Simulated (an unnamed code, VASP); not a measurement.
**Zr23Si7O60 (undercooled, nearly rigid 77ZrO2-23SiO2 (mol %) at 1800 K): VASP beside the unnamed code**

One calculation is typed for both programs; each brings its own data sets. How far apart do they land? Of the first pair: The structure shown is the start of the unnamed-code relaxation below; VASP solves that cell, so the two are compared at the walk's first step.

Method: plane waves, with VASP 6.6.1 beside it; PBE, in the unnamed code.

## 1. Starting point

The cell holds 90 atoms: 23 Zr, 7 Si and 60 O. Cell: a = 10.716 Å, b = 10.716 Å, c = 10.716 Å, α = 90.0°, β = 90.0°, γ = 90.0°. As first built, before any earlier steps moved the atoms or strained the cell (in the runner's words): 90 atoms (23 Zr, 7 Si, 60 O) placed at random at 4.39 g/cm^3, melted at 4000 K for 10 ps at fixed volume with the Morse and Coulomb pair potential with partial charges (Pedone, Malavasi, Menziani, Cormack and Segre, J. Phys. Chem. B 110, 11780 (2006)). Snapshot at the end of a hold of 10 ps at 1800 K and fixed volume. The cell carries charge +1.

## 2. The unnamed code: relaxation, PBE

The unnamed code runs on its PAW soft_1 files.

The two programs are compared at the cell with which this relaxation starts, whose forces are those of its first step.

Input file input.yaml:

```yaml
crystal:
  lattice:
    - [10.716, 0.0, 0.0]
    - [0.0, 10.716, 0.0]
    - [0.0, 0.0, 10.716]
  atoms:
    - { symbol: Zr, position: [0.18174, 0.82742, 0.31939] }
    - { symbol: Zr, position: [0.99405, 0.33526, 0.42042] }
    - { symbol: Zr, position: [0.29741, 0.66075, 0.62771] }
    - { symbol: Zr, position: [0.4718, 0.80119, 0.40414] }
    - { symbol: Zr, position: [0.11564, 0.12127, 0.21606] }
    - { symbol: Zr, position: [0.69274, 0.71711, 0.63108] }
    - { symbol: Zr, position: [0.4671, 0.7498, 0.85089] }
    - { symbol: Zr, position: [0.99926, 0.48109, 0.72231] }
    - { symbol: Zr, position: [0.9782, 0.81798, 0.71677] }
    - { symbol: Zr, position: [0.97809, 0.88345, 0.04293] }
    - { symbol: Zr, position: [0.71041, 0.94124, 0.85191] }
    - { symbol: Zr, position: [0.39784, 0.56374, 0.17187] }
    - { symbol: Zr, position: [0.43562, 0.00348, 0.11461] }
    - { symbol: Zr, position: [0.4325, 0.10742, 0.59164] }
    - { symbol: Zr, position: [0.82536, 0.16401, 0.6726] }
    - { symbol: Zr, position: [0.23073, 0.00038, 0.82176] }
    - { symbol: Zr, position: [0.8555, 0.73303, 0.37505] }
    - { symbol: Zr, position: [0.51697, 0.23719, 0.86621] }
    - { symbol: Zr, position: [0.09066, 0.56674, 0.1584] }
    - { symbol: Zr, position: [0.63952, 0.75718, 0.11744] }
    - { symbol: Zr, position: [0.02145, 0.27502, 0.95135] }
    - { symbol: Zr, position: [0.81598, 0.47334, 0.13553] }
    - { symbol: Zr, position: [0.69498, 0.00044, 0.37724] }
    - { symbol: Si, position: [0.44661, 0.37972, 0.54486] }
    - { symbol: Si, position: [0.27758, 0.469, 0.8961] }
    - { symbol: Si, position: [0.11362, 0.05906, 0.54066] }
    - { symbol: Si, position: [0.69803, 0.5179, 0.8482] }
    - { symbol: Si, position: [0.71433, 0.44431, 0.43313] }
    - { symbol: Si, position: [0.32507, 0.26958, 0.31054] }
    - { symbol: Si, position: [0.84466, 0.16746, 0.16754] }
    - { symbol: O, position: [0.8043, 0.78182, 0.7889] }
    - { symbol: O, position: [0.00177, 0.16347, 0.54771] }
    - { symbol: O, position: [0.05571, 0.44039, 0.55692] }
    - { symbol: O, position: [0.83053, 0.28754, 0.07375] }
    - { symbol: O, position: [0.67687, 0.12668, 0.79862] }
    - { symbol: O, position: [0.92281, 0.30275, 0.77873] }
    - { symbol: O, position: [0.35196, 0.87351, 0.25698] }
    - { symbol: O, position: [0.553, 0.87801, 0.97223] }
    - { symbol: O, position: [0.48196, 0.69835, 0.5751] }
    - { symbol: O, position: [0.96913, 0.46418, 0.27688] }
    - { symbol: O, position: [0.48216, 0.28377, 0.65936] }
    - { symbol: O, position: [0.32886, 0.1363, 0.2335] }
    - { symbol: O, position: [0.66415, 0.81439, 0.4563] }
    - { symbol: O, position: [0.40441, 0.26142, 0.44576] }
    - { symbol: O, position: [0.06715, 0.88366, 0.88264] }
    - { symbol: O, position: [0.0192, 0.70837, 0.07623] }
    - { symbol: O, position: [0.32099, 0.81801, 0.7534] }
    - { symbol: O, position: [0.85083, 0.91151, 0.32596] }
    - { symbol: O, position: [0.08749, 0.65664, 0.70158] }
    - { symbol: O, position: [0.58996, 0.85801, 0.73209] }
    - { symbol: O, position: [0.48734, 0.6589, 0.02916] }
    - { symbol: O, position: [0.14089, 0.41799, 0.84197] }
    - { symbol: O, position: [0.72627, 0.5651, 0.99224] }
    - { symbol: O, position: [0.94164, 0.08449, 0.07651] }
    - { symbol: O, position: [0.2491, 0.52404, 0.03837] }
    - { symbol: O, position: [0.87298, 0.0038, 0.74635] }
    - { symbol: O, position: [0.51632, 0.14372, 0.02658] }
    - { symbol: O, position: [0.58391, 0.90392, 0.22493] }
    - { symbol: O, position: [0.33828, 0.48124, 0.56592] }
    - { symbol: O, position: [0.75692, 0.58528, 0.47583] }
    - { symbol: O, position: [0.37622, 0.35563, 0.90557] }
    - { symbol: O, position: [0.81541, 0.53736, 0.74798] }
    - { symbol: O, position: [0.03415, 0.70567, 0.32801] }
    - { symbol: O, position: [0.13776, 0.25298, 0.09303] }
    - { symbol: O, position: [0.38161, 0.39014, 0.24108] }
    - { symbol: O, position: [0.1131, 0.93596, 0.16935] }
    - { symbol: O, position: [0.17513, 0.27531, 0.34908] }
    - { symbol: O, position: [0.24982, 0.64199, 0.24582] }
    - { symbol: O, position: [0.71914, 0.10337, 0.52975] }
    - { symbol: O, position: [0.52114, 0.6656, 0.27201] }
    - { symbol: O, position: [0.27713, 0.77544, 0.4765] }
    - { symbol: O, position: [0.12978, 0.00591, 0.39802] }
    - { symbol: O, position: [0.33395, 0.58627, 0.81332] }
    - { symbol: O, position: [0.81578, 0.34505, 0.49436] }
    - { symbol: O, position: [0.71802, 0.11922, 0.22896] }
    - { symbol: O, position: [0.78685, 0.87212, 0.02455] }
    - { symbol: O, position: [0.94591, 0.19353, 0.28363] }
    - { symbol: O, position: [0.78002, 0.66406, 0.20871] }
    - { symbol: O, position: [0.64429, 0.37793, 0.85672] }
    - { symbol: O, position: [0.70975, 0.42184, 0.28249] }
    - { symbol: O, position: [0.09798, 0.94339, 0.63933] }
    - { symbol: O, position: [0.87683, 0.77092, 0.5643] }
    - { symbol: O, position: [0.57455, 0.43513, 0.49133] }
    - { symbol: O, position: [0.49411, 0.98939, 0.45899] }
    - { symbol: O, position: [0.3082, 0.96516, 0.98872] }
    - { symbol: O, position: [0.98344, 0.46378, 0.0307] }
    - { symbol: O, position: [0.24962, 0.10892, 0.5914] }
    - { symbol: O, position: [0.59758, 0.61737, 0.78374] }
    - { symbol: O, position: [0.41145, 0.08149, 0.77674] }
    - { symbol: O, position: [0.125, 0.14201, 0.86248] }
total_charge: 1
kpoints:
  mp_grid: { grid: [1, 1, 1] }
hamiltonian:
  xc: pbe
  pseudopotentials: { kind: paw, paw: { folder: soft_1 } }
scf:
  occupations: { method: fermi_dirac, width: 0.01 }
  lower_state_search: "off"
output:
  forces: true
magnetization:
  spin_polarized: true
  initial_magnetization: 1
relax:
  f_tol: 0.05
  max_steps: 90
```

Run with:

```sh
> dft run input.yaml --threads 4 --pin off --max-ram 8192MiB --backend cpu --events-out ev --progress --plain --runs-dir out
```

Numbers of over 12 decimals in the logs are rounded to 6 here.

Output:

```text
Engine: dft, aarch64-unknown-linux-gnu
Pseudopotentials: kind: paw
Pseudopotential: Zr, paw, valence charge 12, recommended cutoff 420 eV (normal), soft_1/Zr.paw
Pseudopotential: Si, paw, valence charge 4, recommended cutoff 420 eV (normal), soft_1/Si.paw
Pseudopotential: O, paw, valence charge 6, recommended cutoff 420 eV (normal), soft_1/O.paw
Functional definition: PBE
  parameter kappa = 0.804
  parameter beta = 0.066725
  exchange = pbe_x(kappa = kappa, mu = beta*pi^2/3)
  correlation = pbe_c(beta = beta)
Crystal: 90 atoms, lattice volume = 1230.547 Å³
Basis set: ecut = 420 eV, 23871 PW (Γ), exchange–correlation on 144×144×144 points (8 copies of the dense FFT grid, shifted against one another)
Bands: 422, of which v1, the nominal top of the filled ones, is band 332 counted from 1 (331 counted from 0)
Symmetry: 1 space group operations
Space group: P1 (ITA 1), of the structure as read, at distance tolerance 1.1e-4 Å
Magnetic group: BNS 1.1 (UNI 1), of the structure as read, at distance tolerance 1.1e-4 Å
k-points: 1
Non-local potential: Zr, projectors of the file, l = 0: 3, l = 1: 2, l = 2: 2, l = 3: 1
Non-local potential: Si, projectors of the file, l = 0: 2, l = 1: 2, l = 2: 1
Non-local potential: O, projectors of the file, l = 0: 2, l = 1: 2, l = 2: 1
PAW form: soft (Blöchl's): semilocal exchange-correlation on the pseudo side does not see the compensation charge
PAW one-centre angular grid: Zr, 590 points (default); XC on 64 Gauss nodes
PAW one-centre angular grid: Si, 110 points (default); XC on 64 Gauss nodes
PAW one-centre angular grid: O, 110 points (default); XC on 64 Gauss nodes
Initial density: superposition of atomic densities (chi_scale 0.1, normalization cell, long waves kept (reshape's long-wave potential 0.95 eV rms))
Starting moments: Σ|m| = 1 μB on 90 of 90 sites
Initial wavefunctions: pseudopotential atomic-orbital guess
Functional: x = pbe(κ = 0.804, μ = 0.219515), c = pbe(β = 0.066725)
SCF iter   1: F=—  HF=-134895.652167 eV  |F-HF|=—  |Δ(HF+E_count)|=         —  Δρ=3.66e-2 (↑3.39e-2 ↓3.66e-2)  dr2=1.27e2  dr2_m=4.78e-1  M=1.000 μB ∫|m|=1.077 μB  β_m=1.00  ethr=3.10e-3  ⟨swp⟩=6.0  Hψ=2880  notcnv=0  defer=148
preconditioner: auto → Resta (q_TF=auto, 2.461 Å⁻¹)  ε∞=5.5  [insulator: Δε(μ)=0.187 eV  Ē_g=10.894 eV  σ=0.010 eV  W_gap=1.00  n_scr=304 (ndim 8)  ℏωp=23.2 eV  f_vac=0.025  D(μ)=0.02/eV (n_scr^D=0)  ε∞_Penn≈5.5]
spin=Collinear: Resta preconditioning applied to the charge; magnetization (m = ρ↑ − ρ↓) channel mixes plain (no charge-response kernel on spin).
SCF iter   2: F=—  HF=-134878.998978 eV  |F-HF|=—  |Δ(HF+E_count)|=         —  Δρ=2.31e-2 (↑2.31e-2 ↓2.29e-2)  dr2=5.99e1  dr2_m=1.44e-2  M=1.000 μB ∫|m|=1.099 μB  β_m=0.30  ethr=3.10e-3  ⟨swp⟩=2.0  Hψ=1346  notcnv=0  defer=164
Mixer restart at iter 2: flushing history
SCF iter   3: F=—  HF=-134872.002484 eV  |F-HF|=—  |Δ(HF+E_count)|=    7.00e0  Δρ=2.07e-2 (↑1.72e-2 ↓2.07e-2)  dr2=3.33e1  dr2_m=3.98e-1  M=0.609 μB ∫|m|=0.779 μB  β_m=0.30  ethr=3.10e-3  ⟨swp⟩=2.0  Hψ=988  notcnv=0  defer=164
SCF iter   4: F=—  HF=-134866.229497 eV  |F-HF|=—  |Δ(HF+E_count)|=    5.77e0  Δρ=1.39e-2 (↑1.22e-2 ↓1.39e-2)  dr2=1.10e1  dr2_m=5.97e-2  M=0.999 μB ∫|m|=1.106 μB  β_m=0.30  ethr=3.10e-3  ⟨swp⟩=3.0  Hψ=1470  notcnv=0  defer=170
SCF iter   5: F=—  HF=-134865.196580 eV  |F-HF|=—  |Δ(HF+E_count)|=    1.03e0  Δρ=9.89e-3 (↑9.40e-3 ↓9.89e-3)  dr2=4.01e0  dr2_m=2.08e-1  M=0.114 μB ∫|m|=0.321 μB  β_m=0.30  ethr=1.66e-3  ⟨swp⟩=3.0  Hψ=1340  notcnv=0  defer=170
SCF iter   6: F=—  HF=-134864.963675 eV  |F-HF|=—  |Δ(HF+E_count)|=   2.33e-1  Δρ=8.29e-3 (↑6.35e-3 ↓8.29e-3)  dr2=2.83e0  dr2_m=1.53e-1  M=0.735 μB ∫|m|=0.859 μB  β_m=0.30  ethr=6.05e-4  ⟨swp⟩=2.0  Hψ=1316  notcnv=0  defer=170
SCF iter   7: F=—  HF=-134864.865301 eV  |F-HF|=—  |Δ(HF+E_count)|=   9.84e-2  Δρ=5.03e-3 (↑4.37e-3 ↓5.03e-3)  dr2=9.84e-1  dr2_m=7.61e-2  M=0.359 μB ∫|m|=0.504 μB  β_m=0.30  ethr=4.27e-4  ⟨swp⟩=2.0  Hψ=1118  notcnv=0  defer=170
SCF iter   8: F=—  HF=-134864.871436 eV  |F-HF|=—  |Δ(HF+E_count)|=   6.13e-3  Δρ=3.48e-3 (↑3.15e-3 ↓3.48e-3)  dr2=4.20e-1  dr2_m=4.56e-2  M=0.606 μB ∫|m|=0.713 μB  β_m=0.30  ethr=1.48e-4  ⟨swp⟩=2.0  Hψ=981  notcnv=0  defer=170
SCF iter   9: F=—  HF=-134864.907430 eV  |F-HF|=—  |Δ(HF+E_count)|=   3.60e-2  Δρ=3.33e-3 (↑2.36e-3 ↓3.33e-3)  dr2=2.90e-1  dr2_m=4.54e-2  M=0.882 μB ∫|m|=0.971 μB  β_m=0.30  ethr=6.34e-5  ⟨swp⟩=2.0  Hψ=1048  notcnv=0  defer=170
SCF iter  10: F=—  HF=-134864.946145 eV  |F-HF|=—  |Δ(HF+E_count)|=   3.87e-2  Δρ=2.46e-3 (↑1.71e-3 ↓2.46e-3)  dr2=1.89e-1  dr2_m=2.22e-2  M=0.949 μB ∫|m|=1.045 μB  β_m=0.30  ethr=4.38e-5  ⟨swp⟩=4.0  Hψ=1058  notcnv=0  defer=170
SCF iter  11: F=—  HF=-134864.968380 eV  |F-HF|=—  |Δ(HF+E_count)|=   2.22e-2  Δρ=2.16e-3 (↑1.29e-3 ↓2.16e-3)  dr2=8.53e-2  dr2_m=2.18e-2  M=0.989 μB ∫|m|=1.095 μB  β_m=0.30  ethr=2.86e-5  ⟨swp⟩=4.0  Hψ=871  notcnv=0  defer=170
[...]
atom  68  O     -0.00251097    -0.00191764     0.00334753
  atom  69  O      0.00606481    -0.00373576    -0.00029719
  atom  70  O     -0.00417481     0.00542310    -0.00619315
  atom  71  O     -0.01469837    -0.00195037    -0.00577444
  atom  72  O      0.00960871     0.01673115    -0.00016395
  atom  73  O     -0.00135178    -0.02096628     0.01101493
  atom  74  O      0.00559669    -0.00095933     0.00231789
  atom  75  O      0.00539787     0.00217266    -0.00928313
  atom  76  O     -0.00720863     0.00390002    -0.00035364
  atom  77  O      0.00588564    -0.01631033    -0.00117878
  atom  78  O     -0.00219413     0.00842081    -0.00463106
  atom  79  O     -0.01410632     0.01329788    -0.01188980
  atom  80  O      0.00134751    -0.00688243    -0.01355978
  atom  81  O     -0.01242822    -0.00235220    -0.02125096
  atom  82  O      0.00677855    -0.00037675     0.00833167
  atom  83  O     -0.00033398     0.00271172     0.01503230
  atom  84  O     -0.00361226    -0.00280953     0.00318307
  atom  85  O     -0.00869714     0.00214138    -0.01525140
  atom  86  O      0.00568620    -0.00262187    -0.00408084
  atom  87  O      0.00660880    -0.00082229    -0.03769086
  atom  88  O     -0.00679101    -0.00468277    -0.01153975
  atom  89  O      0.00609214    -0.00269599     0.00998844
  atom  90  O      0.01371128    -0.00981516    -0.00802432
  max |Σ_I F_I| component: 4.94e-5 eV/Å
--- Relaxed structure (7 steps of the walk, 6 accepted, 0 SCFs on fresh bases) ---
  F+E_penalty+E_count = -134865.12717104 eV   max|allowed force component| = 4.381e-2 eV/Å
  atoms:
    - { symbol: Zr, position: [0.183247, 0.829313, 0.321921] }
    - { symbol: Zr, position: [0.993557, 0.331930, 0.421587] }
    - { symbol: Zr, position: [0.297447, 0.659692, 0.628458] }
    - { symbol: Zr, position: [0.471909, 0.801177, 0.405843] }
    - { symbol: Zr, position: [0.116911, 0.119355, 0.214158] }
    - { symbol: Zr, position: [0.693035, 0.716992, 0.631716] }
    - { symbol: Zr, position: [0.468169, 0.748004, 0.851339] }
    - { symbol: Zr, position: [1.000702, 0.482765, 0.718394] }
    - { symbol: Zr, position: [0.978180, 0.819176, 0.716342] }
    - { symbol: Zr, position: [0.977221, 0.880634, 0.042593] }
    - { symbol: Zr, position: [0.709820, 0.941511, 0.851887] }
    - { symbol: Zr, position: [0.398849, 0.563937, 0.172081] }
    - { symbol: Zr, position: [0.437392, 0.00446639, 0.114802] }
    - { symbol: Zr, position: [0.432759, 0.107040, 0.591768] }
    - { symbol: Zr, position: [0.821771, 0.163979, 0.672132] }
    - { symbol: Zr, position: [0.235578, -0.00495778, 0.822058] }
    - { symbol: Zr, position: [0.854817, 0.733289, 0.375664] }
    - { symbol: Zr, position: [0.515161, 0.238663, 0.866106] }
    - { symbol: Zr, position: [0.092041, 0.571651, 0.165367] }
    - { symbol: Zr, position: [0.639272, 0.758674, 0.118071] }
    - { symbol: Zr, position: [0.018332, 0.271981, 0.947438] }
    - { symbol: Zr, position: [0.813640, 0.474354, 0.140320] }
    - { symbol: Zr, position: [0.694723, 0.00039009, 0.376188] }
    - { symbol: Si, position: [0.445379, 0.379273, 0.545259] }
    - { symbol: Si, position: [0.275750, 0.470824, 0.898432] }
    - { symbol: Si, position: [0.114106, 0.060201, 0.540564] }
    - { symbol: Si, position: [0.700094, 0.516273, 0.847546] }
    - { symbol: Si, position: [0.713368, 0.444013, 0.435159] }
    - { symbol: Si, position: [0.325054, 0.270098, 0.309864] }
    - { symbol: Si, position: [0.844964, 0.167307, 0.164318] }
    - { symbol: O, position: [0.804585, 0.782458, 0.788564] }
    - { symbol: O, position: [0.00176264, 0.164393, 0.546172] }
    - { symbol: O, position: [0.057731, 0.441038, 0.553304] }
    - { symbol: O, position: [0.830123, 0.288842, 0.072296] }
    - { symbol: O, position: [0.675364, 0.126668, 0.797820] }
    - { symbol: O, position: [0.924074, 0.302567, 0.777360] }
    - { symbol: O, position: [0.351664, 0.876254, 0.259160] }
    - { symbol: O, position: [0.551679, 0.878269, 0.972821] }
    - { symbol: O, position: [0.481999, 0.698383, 0.576963] }
    - { symbol: O, position: [0.967673, 0.465178, 0.277854] }
    - { symbol: O, position: [0.480934, 0.283175, 0.659656] }
    - { symbol: O, position: [0.328096, 0.137040, 0.231804] }
    - { symbol: O, position: [0.664783, 0.814077, 0.456224] }
    - { symbol: O, position: [0.402873, 0.261364, 0.445734] }
    - { symbol: O, position: [0.066893, 0.883409, 0.883226] }
    - { symbol: O, position: [0.013389, 0.701531, 0.070735] }
    - { symbol: O, position: [0.320999, 0.819809, 0.755023] }
    - { symbol: O, position: [0.850844, 0.910913, 0.325373] }
    - { symbol: O, position: [0.088314, 0.657228, 0.699997] }
    - { symbol: O, position: [0.589690, 0.857455, 0.732916] }
    - { symbol: O, position: [0.490744, 0.657250, 0.029262] }
    - { symbol: O, position: [0.137635, 0.421499, 0.844075] }
    - { symbol: O, position: [0.731542, 0.561660, 0.991416] }
    - { symbol: O, position: [0.941731, 0.084622, 0.072523] }
[...]
- { symbol: O, position: [0.573715, 0.434945, 0.492894] }
    - { symbol: O, position: [0.494690, 0.989283, 0.459198] }
    - { symbol: O, position: [0.307124, 0.965240, 0.990047] }
    - { symbol: O, position: [0.988819, 0.456677, 0.040163] }
    - { symbol: O, position: [0.249716, 0.109890, 0.591831] }
    - { symbol: O, position: [0.599504, 0.616696, 0.784755] }
    - { symbol: O, position: [0.411212, 0.080571, 0.777329] }
    - { symbol: O, position: [0.126102, 0.141858, 0.863469] }
```

It took 3.5 min on 4 threads of Arm Neoverse V2, shared host; peak memory 2.7 GiB.

Reading the cycles: dr2 is the Hartree energy of the density residual (eV), the measure of convergence; HF is the Harris–Foulkes estimate of the energy, which meets the free energy F at convergence.

(Continued in part 2 of 2.)

[Lines on the potential files, build, host, timing and source positions are cut from VASP's logs without a mark.]

[Logs are printed without paths, hosts, clocks, repeated set-up lines and the standing remarks that a program may print on its own settings, such as how far it seeks lower states.]

[Hosts, paths, dates, database ids (printed as entryN), source tags and the programs' standing remarks are cut or masked in the printed files.]

[VASP runs that did not converge can be left out without a line of their own.]
